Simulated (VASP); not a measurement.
# Ta2Se (P4/nmm) in VASP: notebook, part 2 of 2

VASP 6.6.1. Earlier steps stand in the parts before.

**3. Relaxation of cell and atoms, PBEsol**

This run uses another cell than the first one, of 18.67 Å³/atom.

Contents of INCAR:

```
  PREC = Accurate
  ENCUT = 600
  EDIFF = 1E-6
  ISMEAR = 0
  SIGMA = 0.1
  LREAL = F
  LASPH = T
  NELM = 80
  ALGO = Normal
  ISIF = 3
  LWAVE = F
  LCHARG = F
  GGA = PS
  IBRION = 2
  NSW = 100
  EDIFFG = -0.005
```

Contents of KPOINTS:

```
Automatic mesh
0
Gamma
  10 10 4
```

Contents of POSCAR:

```
Ta2Se
1.0
    3.3750000000      0.0000000000      0.0000000000
    0.0000000000      3.3750000000      0.0000000000
    0.0000000000      0.0000000000      9.8320000000
Ta Se
4 2
Direct
    0.5000000000      0.0000000000      0.7553000000
    0.0000000000      0.5000000000      0.2447000000
    0.5000000000      0.0000000000      0.0776000000
    0.0000000000      0.5000000000      0.9224000000
    0.5000000000      0.0000000000      0.3665000000
    0.0000000000      0.5000000000      0.6335000000
```

Potentials or basis: VASP PAW PBE potentials, release 64 (Ta_pv, Se).

The run is started by

```
$ cat potpaw_PBE.64/Ta_pv/POTCAR potpaw_PBE.64/Se/POTCAR > POTCAR
$ mpirun -np 1 vasp_std > vasp.out
```

OUTCAR:

```text
PREC = Accurate
   ENCUT = 600
   EDIFF = 1E-6
   ISMEAR = 0
   LREAL = F
   LASPH = T
   NELM = 80
   ISIF = 3
   GGA = PS
   IBRION = 2
   NSW = 100
   EDIFFG = -0.005

 ion  position               nearest neighbor table
   1  0.500  0.000  0.755-   6 2.67   6 2.67   6 2.67   6 2.67   4 2.90   4 2.90   4 2.90   4 2.90
                             3 3.17
   2  0.000  0.500  0.245-   5 2.67   5 2.67   5 2.67   5 2.67   3 2.90   3 2.90   3 2.90   3 2.90
                             4 3.17
   3  0.500  0.000  0.078-   4 2.83   4 2.83   4 2.83   4 2.83   5 2.84   2 2.90   2 2.90   2 2.90
                             2 2.90   1 3.17
   4  0.000  0.500  0.922-   3 2.83   3 2.83   3 2.83   3 2.83   6 2.84   1 2.90   1 2.90   1 2.90
                             1 2.90   2 3.17
   5  0.500  0.000  0.367-   2 2.67   2 2.67   2 2.67   2 2.67   3 2.84
   6  0.000  0.500  0.633-   1 2.67   1 2.67   1 2.67   1 2.67   4 2.84

  LATTYP: Found a simple tetragonal cell.
[... 405 lines left out ...]
  energy without entropy =      -60.77450647  energy(sigma->0) =      -60.78426795

 E-fermi :   6.3394     XC(G=0): -11.9417

 val. band max:        6.3391067978   @ k =   0.1000   0.0000   0.2500
 cond. band min:       6.3499305499   @ k =   0.1000   0.0000   0.2500
 fundamental gap:      0.0108237521
 Fermi energy:         6.3394265615

 k-point     1 :       0.0000    0.0000    0.0000
  band No.  band energies     occupation
      1     -28.5750      2.00000
      2     -28.5750      2.00000
      3     -28.5527      2.00000
      4     -28.5527      2.00000
      5     -28.5105      2.00000
      6     -28.4563      2.00000
[... 853 lines left out ...]
     32       7.2584      0.00000
     33       7.3918      0.00000

 [... further k-points ...]

------------------------ aborting loop because EDIFF is reached ----------------------------------------

  FORCE on cell =-STRESS in cart. coord.  units (eV):
  Direction    XX          YY          ZZ          XY          YZ          ZX
  --------------------------------------------------------------------------------------
  -------------------------------------------------------------------------------------
  Total        0.0229511      0.0229511      0.0136538      0.0000000      0.0000000     -0.0000000
  in kB        0.3306301      0.3306301      0.1966957      0.0000000      0.0000000     -0.0000000
  external PRESSURE =       0.2859853 kB  Pullay stress =       0.0000000 kB
[... 21 lines left out ...]
  FREE ENERGIE OF THE ION-ELECTRON SYSTEM (eV)
  ---------------------------------------------------
  free  energy   TOTEN  =       -60.7940294178 eV

  energy  without entropy=      -60.7745064731  energy(sigma->0) =      -60.78426795

 reached required accuracy - stopping structural energy minimisation
```

OSZICAR:

```text
N       E                     dE             d eps       ncg     rms          rms(c)
DAV:   1     0.547945281574E+03    0.54795E+03   -0.33269E+04  4158   0.188E+03
DAV:   2    -0.343388535753E+02   -0.58228E+03   -0.57496E+03  4706   0.492E+02
[... 166 lines left out ...]
  21 F= -.60794030E+02 E0= -.60784262E+02  d E =-.214162E-03
       N       E                     dE             d eps       ncg     rms          rms(c)
DAV:   1    -0.607940573000E+02   -0.26638E-04   -0.13144E-03  4206   0.293E-01    0.491E-02
DAV:   2    -0.607940352280E+02    0.22072E-04   -0.75622E-05  4948   0.582E-02    0.198E-02
DAV:   3    -0.607940293069E+02    0.59211E-05   -0.20815E-05  4868   0.302E-02    0.532E-03
DAV:   4    -0.607940294178E+02   -0.11093E-06   -0.20595E-06  3251   0.819E-03
  22 F= -.60794029E+02 E0= -.60784268E+02  d E =0.593493E-06
```

It took 69 min on 1 thread of Intel Xeon 8259CL, shared host; peak memory 0.43 GiB.

Results:

```yaml
Free_energy: -60.7940 eV
Relaxed_volume: 18.54 Å³/atom
Relaxed_cell: a = 3.359 Å, b = 3.359 Å, c = 9.857 Å, α = 90.00°, β = 90.00°, γ = 90.00°
Space_group_after_relaxing_to_0.1_Å: P4/nmm (No. 129)
Energy_gained_by_relaxing: 3.0 meV/atom
Ionic_steps: 22
Pressure_after_relaxing: 0.0 GPa
Band_gap_on_the_k_mesh: zero (bands 28 and 29 overlap by 0.37 eV)
```

Forces on the atoms (eV/Å):
```
Ta   0.000  0.000  0.000
Ta   0.000  0.000  0.000
Ta   0.000  0.000  0.002
Ta   0.000  0.000 -0.002
Se   0.000  0.000  0.003
Se   0.000  0.000 -0.003
```

The path:
| step | energy change (eV) | largest force (eV/Å) | pressure (GPa) | volume (Å³) |
| --- | --- | --- | --- | --- |
| 1 | 0.0000 | 0.1938 | -2.60 | 111.99 |
| 2 | 0.0431 | 0.3480 | 5.86 | 107.15 |
| 3 | -0.0148 | 0.1201 | 0.08 | 110.34 |
| 4 | -0.0163 | 0.0522 | 0.02 | 110.35 |
| 5 | -0.0164 | 0.0405 | 0.01 | 110.36 |
| 6 | -0.0166 | 0.0269 | 0.06 | 110.37 |
| 7 | -0.0167 | 0.0288 | 0.11 | 110.38 |
| 8 | -0.0168 | 0.0329 | 0.06 | 110.45 |
| 9 | -0.0170 | 0.0462 | -0.14 | 110.67 |
| 10 | -0.0169 | 0.0733 | -0.51 | 111.09 |
| 11 | -0.0171 | 0.0562 | -0.28 | 110.82 |
| 12 | -0.0171 | 0.0550 | -0.26 | 110.83 |
| 13 | -0.0173 | 0.0520 | -0.23 | 110.87 |
| 14 | -0.0176 | 0.0459 | -0.15 | 110.94 |
| 15 | -0.0179 | 0.0339 | 0.01 | 111.08 |
| 16 | -0.0179 | 0.0325 | 0.03 | 111.10 |
| 17 | -0.0180 | 0.0267 | 0.04 | 111.13 |
| 18 | -0.0181 | 0.0097 | 0.01 | 111.22 |
| 19 | -0.0180 | 0.0237 | -0.08 | 111.40 |
| 20 | -0.0182 | 0.0072 | -0.06 | 111.27 |
| 21 | -0.0182 | 0.0051 | -0.05 | 111.25 |
| 22 | -0.0182 | 0.0026 | 0.03 | 111.22 |

Final structure:
```cif
data_structure
_symmetry_space_group_name_H-M 'P 1'
_symmetry_Int_Tables_number 1
_cell_length_a 3.3590
_cell_length_b 3.3590
_cell_length_c 9.8574
_cell_angle_alpha 90.000
_cell_angle_beta 90.000
_cell_angle_gamma 90.000
_cell_volume 111.22
loop_
_atom_site_label
_atom_site_type_symbol
_atom_site_fract_x
_atom_site_fract_y
_atom_site_fract_z
_atom_site_occupancy
Ta1 Ta 0.50000 0.00000 0.75882 1
Ta2 Ta 0.00000 0.50000 0.24118 1
Ta3 Ta 0.50000 0.00000 0.07611 1
Ta4 Ta 0.00000 0.50000 0.92389 1
Se1 Se 0.50000 0.00000 0.36357 1
Se2 Se 0.00000 0.50000 0.63643 1
```

Caveat: the PAW data sets were made with another functional, which shifts forces and pressure a little; spin-orbit coupling is left out, which moves the levels of the heavy elements.

**4. Relaxation of shape and atoms at fixed volume, PBEsol (19.06 Å³/atom)**

This run uses another cell than the first one, of 19.06 Å³/atom.

Contents of INCAR:

```
SYSTEM = Ta2Se
PREC = Accurate ; ENCUT = 600
EDIFF = 1E-6 ; ISMEAR = 0
SIGMA = 0.1 ; LREAL = .False.
LASPH = .True. ; NELM = 80
ALGO = Normal ; ISIF = 4
LWAVE = .False. ; LCHARG = .False.
GGA = PS ; IBRION = 2
NSW = 50 ; EDIFFG = -0.01
```

Contents of KPOINTS:

```
regular mesh
0
Gamma
  10 10 4
  0 0 0
```

Contents of POSCAR:

```
Ta2Se
1.0
    3.3908901430      0.0000000000      0.0000000000
    0.0000000000      3.3908901430      0.0000000000
    0.0000000000      0.0000000000      9.9454438446
Ta Se
4 2
Direct
    0.5000000000      0.0000000000      0.7585486629
    0.0000000000      0.5000000000      0.2414513371
    0.5000000000      0.0000000000      0.0761793341
    0.0000000000      0.5000000000      0.9238206659
    0.5000000000      0.0000000000      0.3636006250
    0.0000000000      0.5000000000      0.6363993750
```

The run is started by

```
$ cat potpaw_PBE.64/Ta_pv/POTCAR potpaw_PBE.64/Se/POTCAR > POTCAR
$ mpirun -np 1 vasp_std > vasp.out
```

It took 29 min on 1 thread of Intel Xeon 8259CL, shared host; peak memory 0.42 GiB.

The run converged. Its results:

```
Free energy                  : -60.7829 eV
Energy gained by relaxing    : 5.9 meV/atom
Ionic steps                  : 9
Pressure after relaxing      : -1.1 GPa
Largest force after relaxing : 0.003 eV/Å
Band gap on the k mesh       : zero (bands 28 and 29 overlap by 0.38 eV)
```

Forces in eV/Å, atoms in the order of the input:
```
Ta   0.000  0.000  0.003
Ta   0.000  0.000 -0.003
Ta   0.000  0.000  0.003
Ta   0.000  0.000 -0.003
Se   0.000  0.000  0.001
Se   0.000  0.000 -0.001
```

Step by step:
```csv
step,energy change (eV),largest force (eV/Å),pressure (GPa),volume (Å³)
1,0.0000,0.2636,-4.67,114.35
2,-0.0097,0.1971,-4.12,114.35
3,-0.0240,0.2889,-2.63,114.35
4,-0.0250,0.3674,-2.11,114.35
5,-0.0314,0.2099,-1.72,114.35
6,-0.0349,0.0753,-1.21,114.35
7,-0.0349,0.0718,-1.13,114.35
8,-0.0355,0.0226,-1.09,114.35
9,-0.0356,0.0030,-1.07,114.35
```

Final structure:
```
Ta Se
1.0
     3.36440    0.00000    0.00000
     0.00000    3.36440    0.00000
     0.00000    0.00000   10.10267
Ta Se
4 2
Direct
  0.50000 0.00000 0.76487
  0.00000 0.50000 0.23513
  0.50000 0.00000 0.07440
  0.00000 0.50000 0.92560
  0.50000 0.00000 0.35568
  0.00000 0.50000 0.64432
```

Levels at points of the mesh, in eV from the Fermi level:
| k point | band 24 | band 25 | band 26 | band 27 | band 28 | band 29 | band 30 | band 31 | band 32 | band 33 |
| --- | --- | --- | --- | --- | --- | --- | --- | --- | --- | --- |
| (0.00, 0.00, 0.00) | -2.61 | -1.21 | -0.18 | 0.21 | 0.21 | 0.39 | 0.39 | 0.70 | 1.34 | 1.58 |
| (0.50, 0.00, 0.00) | -1.69 | -1.44 | -1.44 | -1.18 | -1.18 | 0.63 | 0.63 | 1.35 | 1.35 | 2.59 |
| (0.50, 0.50, 0.00) | -2.02 | -1.87 | -1.87 | -0.36 | -0.36 | 1.28 | 1.28 | 2.76 | 2.76 | 3.31 |
| (0.00, 0.00, 0.50) | -2.63 | -1.18 | -0.18 | 0.21 | 0.21 | 0.38 | 0.38 | 0.66 | 0.70 | 1.28 |
| (0.50, 0.00, 0.50) | -2.12 | -1.46 | -1.46 | -1.07 | -1.07 | 0.78 | 0.78 | 1.49 | 1.49 | 2.49 |
| (0.50, 0.50, 0.50) | -2.02 | -1.87 | -1.87 | -0.34 | -0.34 | 0.85 | 0.85 | 2.85 | 2.85 | 3.23 |

Caveat: the PAW data sets were made with another functional, which shifts forces and pressure a little; spin-orbit coupling is left out, which moves the levels of the heavy elements.

**5. The runs side by side**

| task | cell | cutoff (eV) | gap on the mesh (eV) | pressure (GPa) |
| --- | --- | --- | --- | --- |
| single point | a = 3.358, b = 3.358, c = 9.848 Å, 6 atoms, atomic positions A | 520 | none | 0.3 |
| relaxation of cell and atoms | relaxed from a = 3.375, b = 3.375, c = 9.832 Å, 6 atoms, atomic positions B | 600 | none | 0.0 |
| relaxation of shape and atoms at fixed volume | relaxed from a = 3.391, b = 3.391, c = 9.945 Å, 6 atoms, atomic positions A | 600 | none | -1.1 |

Alike in all rows: level PBEsol; potentials or basis VASP PAW PBE potentials, release 64 (Ta_pv, Se); no spin polarisation; k mesh 10 × 10 × 4; smearing gaussian 0.1 eV.

Caveats: the PAW data sets were made with another functional, which shifts forces and pressure a little; spin-orbit coupling is left out, which moves the levels of the heavy elements.

Absolute energies hang on the potentials; compare differences alone.
